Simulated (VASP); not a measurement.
# Mg2Zn (P-6m2) in VASP: further runs

The runs below take Mg2Zn through single point, with PBEsol, BLYP, LDA.

Everything below comes from runs of VASP 6.6.1. Logs are shortened: lines on timing, memory, paths and dates and some standing lists are left out, and cuts for length are marked.

## (1) The cell of the first run

The structure is hexagonal, space group P-6m2 (No. 187). The conventional cell has a = 3.093 Å, b = 3.093 Å, c = 14.582 Å, α = 90.00°, β = 90.00°, γ = 120.00°. Within 4.1 Å of Mg (site symmetry -6m2) lie 12 Mg at 3.09 to 3.21 Å. Mg (site symmetry 3m) has 3 Zn at 2.92 Å and 9 Mg at 3.09 to 3.21 Å within 3.8 Å. Within 3.8 Å of Mg (site symmetry -6m2) lie 6 Zn at 2.92 Å and 6 Mg at 3.09 Å. Zn (site symmetry 3m) has 6 Mg at 2.92 Å and 6 Zn at 3.09 Å within 3.8 Å.

## (2) Single point, PBEsol

Input file INCAR:

```
  ALGO = Normal
  EDIFF = 1E-7
  ENCUT = 520
  GGA = PS
  ISIF = 2
  ISMEAR = 1
  LASPH = T
  LCHARG = T
  LELF = T
  LREAL = F
  LVHAR = T
  LWAVE = F
  NBANDS = 25
  NELM = 80
  PREC = Accurate
  SIGMA = 0.1
```

Input file KPOINTS:

```
k-points
0
Gamma
  8 8 2
```

Input file POSCAR:

```
Mg2Zn
1.0
    3.0926120000      0.0000000000      0.0000000000
   -1.5463060000      2.6782805560      0.0000000000
    0.0000000000      0.0000000000     14.5824680000
Mg Zn
4 2
Direct
    0.0000000000      0.0000000000      0.5000000000
    0.6666666667      0.3333333333      0.3167920000
    0.6666666667      0.3333333333      0.0000000000
    0.6666666667      0.3333333333      0.6832080000
    0.0000000000      0.0000000000      0.1586160000
    0.0000000000      0.0000000000      0.8413840000
```

Potentials or basis: VASP PAW PBE potentials, release 64 (Mg, Zn).

Run with:

```
$ cat potpaw_PBE.64/Mg/POTCAR potpaw_PBE.64/Zn/POTCAR > POTCAR
$ mpirun -np 1 vasp_std > vasp.out
```

OUTCAR:

```text
EDIFF = 1E-7
   ENCUT = 520
   GGA = PS
   ISIF = 2
   ISMEAR = 1
   LASPH = T
   LREAL = F
   NELM = 80
   PREC = Accurate

 ion  position               nearest neighbor table
   1  0.000  0.000  0.500-   2 3.21   4 3.21   2 3.21   4 3.21   2 3.21   4 3.21
   2  0.667  0.333  0.317-   5 2.92   5 2.92   5 2.92   1 3.21   1 3.21   1 3.21
   3  0.667  0.333  0.000-   5 2.92   6 2.92   5 2.92   6 2.92   5 2.92   6 2.92
   4  0.667  0.333  0.683-   6 2.92   6 2.92   6 2.92   1 3.21   1 3.21   1 3.21
   5  0.000  0.000  0.159-   2 2.92   2 2.92   2 2.92   3 2.92   3 2.92   3 2.92
   6  0.000  0.000  0.841-   4 2.92   4 2.92   4 2.92   3 2.92   3 2.92   3 2.92

  LATTYP: Found a hexagonal cell.
 ALAT       =     3.0926120000
 C/A-ratio  =     4.7152594635

  Lattice vectors:

 A1 = (   3.0926120000,   0.0000000000,   0.0000000000)
 A2 = (  -1.5463060000,   2.6782805560,   0.0000000000)
 A3 = (   0.0000000000,   0.0000000000,  14.5824680000)

Analysis of symmetry for initial positions (statically):
=====================================================================
 Subroutine PRICEL returns:
 Original cell was already a primitive cell.

 Routine SETGRP: Setting up the symmetry group for a
 hexagonal supercell.

 Subroutine GETGRP returns: Found 12 space group operations
 (whereof 12 operations were pure point group operations)
 out of a pool of 24 trial point group operations.

The static configuration has the point symmetry D_3h.

Analysis of symmetry for dynamics (positions and initial velocities):
=====================================================================
 Subroutine PRICEL returns:
 Original cell was already a primitive cell.

 Routine SETGRP: Setting up the symmetry group for a
 hexagonal supercell.

 Subroutine GETGRP returns: Found 12 space group operations
 (whereof 12 operations were pure point group operations)
 out of a pool of 24 trial point group operations.

The dynamic configuration has the point symmetry D_3h.

 Subroutine INISYM returns: Found 12 space group operations
 (whereof 12 operations are pure point group operations),
 and found     1 'primitive' translations

----------------------------------------------------------------------------------------

                                     Primitive cell

  volume of cell :     120.7849

  direct lattice vectors                    reciprocal lattice vectors
     3.092612000  0.000000000  0.000000000     0.323351264  0.186686939  0.000000000
    -1.546306000  2.678280556  0.000000000     0.000000000  0.373373879  0.000000000
     0.000000000  0.000000000 14.582468000     0.000000000  0.000000000  0.068575498

  length of vectors
     3.092612000  3.092612000 14.582468000     0.373373879  0.373373879  0.068575498

  position of ions in fractional coordinates (direct lattice)
     0.000000000  0.000000000  0.500000000
     0.666666667  0.333333333  0.316792000
     0.666666667  0.333333333  0.000000000
     0.666666667  0.333333333  0.683208000
     0.000000000  0.000000000  0.158616000
     0.000000000  0.000000000  0.841384000

  ion indices of the primitive-cell ions
   primitive index   ion index
                 1           1
                 2           2
                 3           3
                 4           4
                 5           5
                 6           6

----------------------------------------------------------------------------------------

 KPOINTS: k-points

Automatic generation of k-mesh.
 Grid dimensions read from file:
 generate k-points for:    8    8    2

 Generating k-lattice:

  Cartesian coordinates                     Fractional coordinates (reciprocal lattice)
     0.040418908  0.023335867  0.000000000     0.125000000  0.000000000  0.000000000
     0.000000000  0.046671735  0.000000000     0.000000000  0.125000000  0.000000000
     0.000000000  0.000000000  0.034287749     0.000000000  0.000000000  0.500000000

  Length of vectors
     0.046671735  0.046671735  0.034287749

  Shift w.r.t. Gamma in fractional coordinates (k-lattice)
     0.000000000  0.000000000  0.000000000

 Subroutine IBZKPT returns following result:
 ===========================================

 Found     20 irreducible k-points:

 Following reciprocal coordinates:
            Coordinates               Weight
  0.000000  0.000000  0.000000      1.000000
  0.125000  0.000000  0.000000      6.000000
  0.250000  0.000000  0.000000      6.000000
  0.375000  0.000000  0.000000      6.000000
  0.500000  0.000000  0.000000      3.000000
  0.125000  0.125000  0.000000      6.000000
[... 12 lines left out ...]
  0.250000  0.250000  0.500000      6.000000
  0.375000  0.250000  0.500000      6.000000
   k-points           NKPTS =     20   k-points in BZ     NKDIM =     20   number of bands    NBANDS=     25
   number of dos      NEDOS =    301   number of ions     NIONS =      6
   total plane-waves  NPLWV =  62208
   dimension x,y,z NGX =    24 NGY =   24 NGZ =  108
   dimension x,y,z NGXF=    48 NGYF=   48 NGZF=  216
   ions per type =               4   2
   NGX,Y,Z   is equivalent  to a cutoff of  12.90, 12.90, 12.31 a.u.
   NGXF,Y,Z  is equivalent  to a cutoff of  25.80, 25.80, 24.62 a.u.
 SYSTEM =  unknown system
   PREC   = accura    normal or accurate (medium, high low for compatibility)
   ISTART =      0    job   : 0-new  1-cont  2-samecut
   ICHARG =      2    charge: 1-file 2-atom 10-const
   ISPIN  =      1    spin polarized calculation?
   LNONCOLLINEAR =      F non collinear calculations
   LSORBIT =      F    spin-orbit coupling
   LASPH  =      T    aspherical Exc in radial PAW
   ENCUT  =  520.0 eV  38.22 Ry    6.18 a.u.   5.75  5.75 27.11*2*pi/ulx,y,z
   NELM   =     80;   NELMIN=  2; NELMDL= -5     # of ELM steps
   EDIFF  = 0.1E-06   stopping-criterion for ELM
   LREAL  =      F    real-space projection
   EDIFFG = 0.1E-05   stopping-criterion for IOM
   NSW    =      0    number of steps for IOM
   IBRION =     -1    ionic relax: 0-MD 1-quasi-New 2-CG
   NFREE  =      0    steps in history (QN), initial steepest desc. (CG)
   ISIF   =      2    stress and relaxation
   ISYM   =      2    0-nonsym 1-usesym 2-fastsym
   POTIM  = 0.5000    time-step for ionic-motion
   TEBEG  =    0.0;   TEEND  =   0.0 temperature during run
   PSTRESS=    0.0 pullay stress
   NELECT =      32.0000    total number of electrons
   NUPDOWN=      -1.0000    fix difference up-down
   EMIN   =  10.00;   EMAX   =-10.00  energy-range for DOS
   EFERMI =   0.00;   METHOD = LEGACY
   ISMEAR =     1;   SIGMA  =   0.10  broadening in eV -4-tet -1-fermi 0-gaus
   EFERMI_NEDOS =   21; number of points for ismear=-14 and -15
   IALGO  =     38    algorithm
   IMIX   =      4    mixing-type and parameters
     AMIX     =   0.40;   BMIX     =  1.00
     AMIX_MAG =   1.60;   BMIX_MAG =  1.00
  volume/ion in A,a.u.               =      20.13       135.85
  Fermi-wavevector in a.u.,A,eV,Ry     =   1.051447  1.986946 15.041790  1.105540
  Thomas-Fermi vector in A             =   2.186490
   LORBIT       =      0    0 simple, 1 ext, 2 COOP (PROOUT), +10 PAW based schemes
   GGA     = PS    functional components
   LHFCALC =     F    Hartree Fock is set to
   AEXX    =    0.0000 exact exchange contribution
   IVDW    =     0    specifies the selected vdW correction
   LEPSILON=     F    determine dielectric tensor
   LRPA    =     F    only Hartree local field effects (RPA)
 non-spin polarized calculation
 Methfessel and Paxton  Order N= 1 SIGMA  =   0.10
  energy-cutoff  :      520.00
  volume of cell :      120.78
 maximum number of plane-waves:      3276
 NGX is ok and might be reduce to    24
   NGX = 11   NGY = 11   NGZ = 55

 number of electron      32.0000010 magnetization

 Free energy of the ion-electron system (eV)
  ---------------------------------------------------
  ext. energy  EPLUGINS =         0.00000000
  ---------------------------------------------------
  free energy    TOTEN  =       -10.04196446 eV

  energy without entropy =      -10.04269530  energy(sigma->0) =      -10.04220807

 E-fermi :   2.6272     XC(G=0):  -9.3941

 val. band max:        2.5695632525   @ k =   0.3750   0.2500   0.5000
 cond. band min:       2.7265027034   @ k =   0.5000   0.0000   0.5000
 fundamental gap:      0.1569394509
 Fermi energy:         2.6271857829

 k-point     1 :       0.0000    0.0000    0.0000
  band No.  band energies     occupation
      1      -5.5050      2.00000
      2      -5.0218      2.00000
      3      -4.7333      2.00000
      4      -4.5863      2.00000
      5      -4.5002      2.00000
      6      -4.5002      2.00000
[... 17 lines left out ...]
     24      14.0926      0.00000
     25      14.0926      0.00000

 k-point     2 :       0.1250    0.0000    0.0000
  band No.  band energies     occupation
      1      -5.1771      2.00000
      2      -4.7824      2.00000
      3      -4.6924      2.00000
      4      -4.5356      2.00000
      5      -4.5150      2.00000
      6      -4.4812      2.00000
[... 17 lines left out ...]
     24      12.1993      0.00000
     25      12.7775      0.00000

 k-point     3 :       0.2500    0.0000    0.0000
  band No.  band energies     occupation
      1      -4.6876      2.00000
      2      -4.6746      2.00000
      3      -4.6201      2.00000
      4      -4.5630      2.00000
      5      -4.5524      2.00000
      6      -4.5037      2.00000
[... 440 lines left out ...]
 k-point    19 :       0.2500    0.2500    0.5000
  band No.  band energies     occupation
      1      -4.6437      2.00000
      2      -4.6179      2.00000
      3      -4.5758      2.00000
      4      -4.5723      2.00000
      5      -4.4995      2.00000
      6      -4.4808      2.00000
[... 17 lines left out ...]
     24       6.5862      0.00000
     25       6.8842      0.00000

 k-point    20 :       0.3750    0.2500    0.5000
  band No.  band energies     occupation
      1      -4.6298      2.00000
      2      -4.6098      2.00000
      3      -4.5644      2.00000
      4      -4.5599      2.00000
      5      -4.5240      2.00000
      6      -4.5135      2.00000
[... 17 lines left out ...]
     24       5.6528      0.00000
     25       6.0790      0.00000

------------------------ aborting loop because EDIFF is reached ----------------------------------------

  FORCE on cell =-STRESS in cart. coord.  units (eV):
  Direction    XX          YY          ZZ          XY          YZ          ZX
  --------------------------------------------------------------------------------------
  -------------------------------------------------------------------------------------
  Total       -0.9531735     -0.9531735     -2.1362557      0.0000000      0.0000000     -0.0000000
  in kB      -12.6435780    -12.6435780    -28.3368307      0.0000000      0.0000000     -0.0000000
  external PRESSURE =     -17.8746622 kB  Pullay stress =       0.0000000 kB

 VOLUME and BASIS-vectors are now :
 -----------------------------------------------------------------------------
  energy-cutoff  :      520.00
  volume of cell :      120.78
      direct lattice vectors                 reciprocal lattice vectors
     3.092612000  0.000000000  0.000000000     0.323351264  0.186686939  0.000000000
    -1.546306000  2.678280556  0.000000000     0.000000000  0.373373879  0.000000000
     0.000000000  0.000000000 14.582468000     0.000000000  0.000000000  0.068575498

 POSITION                                       TOTAL-FORCE (eV/Angst)
 -----------------------------------------------------------------------------------
      0.00000      0.00000      7.29123         0.000000      0.000000     -0.000000
      1.54631      0.89276      4.61961         0.000000      0.000000     -0.119129
      1.54631      0.89276      0.00000         0.000000      0.000000     -0.000000
      1.54631      0.89276      9.96286         0.000000      0.000000      0.119129
      0.00000      0.00000      2.31301         0.000000      0.000000      0.014376
      0.00000      0.00000     12.26946        -0.000000     -0.000000     -0.014376
 -----------------------------------------------------------------------------------
    total drift:                                0.000000     -0.000000      0.000000

  FREE ENERGIE OF THE ION-ELECTRON SYSTEM (eV)
  ---------------------------------------------------
  free  energy   TOTEN  =       -10.0419644584 eV

  energy  without entropy=      -10.0426952980  energy(sigma->0) =      -10.04220807
```

Run time: 52 s. Hardware: 1 thread of AMD EPYC 7R13 (Zen 3), shared host; peak memory 0.22 GiB.

What came out:

```
Free energy            : -10.0420 eV
Pressure               : -1.8 GPa
Largest force          : 0.119 eV/Å
Band gap on the k mesh : zero (bands 16 and 17 overlap by 1.78 eV)
```

Forces on the atoms (eV/Å):
```
Mg   0.000  0.000  0.000
Mg   0.000  0.000 -0.119
Mg   0.000  0.000  0.000
Mg   0.000  0.000  0.119
Zn   0.000  0.000  0.014
Zn   0.000  0.000 -0.014
```

Caveat: the PAW data sets were made with another functional, which shifts forces and pressure a little.

## (3) Single point, BLYP

Input file INCAR:

```
SYSTEM = Mg2Zn
PREC = Accurate
ENCUT = 520
EDIFF = 1E-7
ISMEAR = 1
SIGMA = 0.1
LREAL = .False.
LASPH = .True.
NELM = 80
ALGO = Normal
ISIF = 2
LWAVE = .False.
LCHARG = .False.
GGA = B5
ALDAX = 1.0
AGGAX = 1.0
AGGAC = 1.0
ALDAC = 0.0
NBANDS = 25
```

Input file KPOINTS:

```
regular mesh
0
Gamma
  8 8 2
  0 0 0
```

POSCAR is that of step 2.

Potentials or basis: VASP PAW PBE potentials, release 64 (Mg, Zn).

Run with:

```
$ cat potpaw_PBE.64/Mg/POTCAR potpaw_PBE.64/Zn/POTCAR > POTCAR
$ mpirun -np 1 vasp_std > vasp.out
```

Wall time 85 s (1 thread of AMD EPYC 7R13 (Zen 3), shared host); peak memory 0.22 GiB.

Results (log left out):

| Item | Value |
| --- | --- |
| Free energy | -4.0770 eV |
| Pressure | 1.3 GPa |
| Largest force | 0.040 eV/Å |
| Band gap on the k mesh | zero (bands 16 and 17 overlap by 1.85 eV) |

Forces in eV/Å, atoms in the order of the input:
```
Mg   0.000  0.000  0.000
Mg   0.000  0.000 -0.040
Mg   0.000  0.000  0.000
Mg   0.000  0.000  0.040
Zn   0.000  0.000  0.009
Zn   0.000  0.000 -0.009
```

Stress tensor (GPa, compression positive):
```
 2.08  0.00  0.00
 0.00  2.08  0.00
 0.00  0.00 -0.17
```

Levels at points of the mesh, in eV from the Fermi level:
```tsv
k point	band 14	band 15	band 16	band 17	band 18	band 19
(0.00, 0.00, 0.00)	-4.83	-4.79	-1.60	-1.05	3.37	3.52
(0.50, 0.00, 0.00)	-1.82	-1.67	-1.47	-0.11	0.08	0.64
(0.00, 0.00, 0.50)	-5.83	-3.29	-3.21	0.67	1.19	5.83
(0.50, 0.00, 0.50)	-2.04	-1.25	-1.23	-0.98	0.10	1.42
```

Caveat: the PAW data sets were made with another functional, which shifts forces and pressure a little.

(Part 1 of 2 ends here.)

The gap in the log of VASP goes by the Fermi energy; the results here count the filled bands.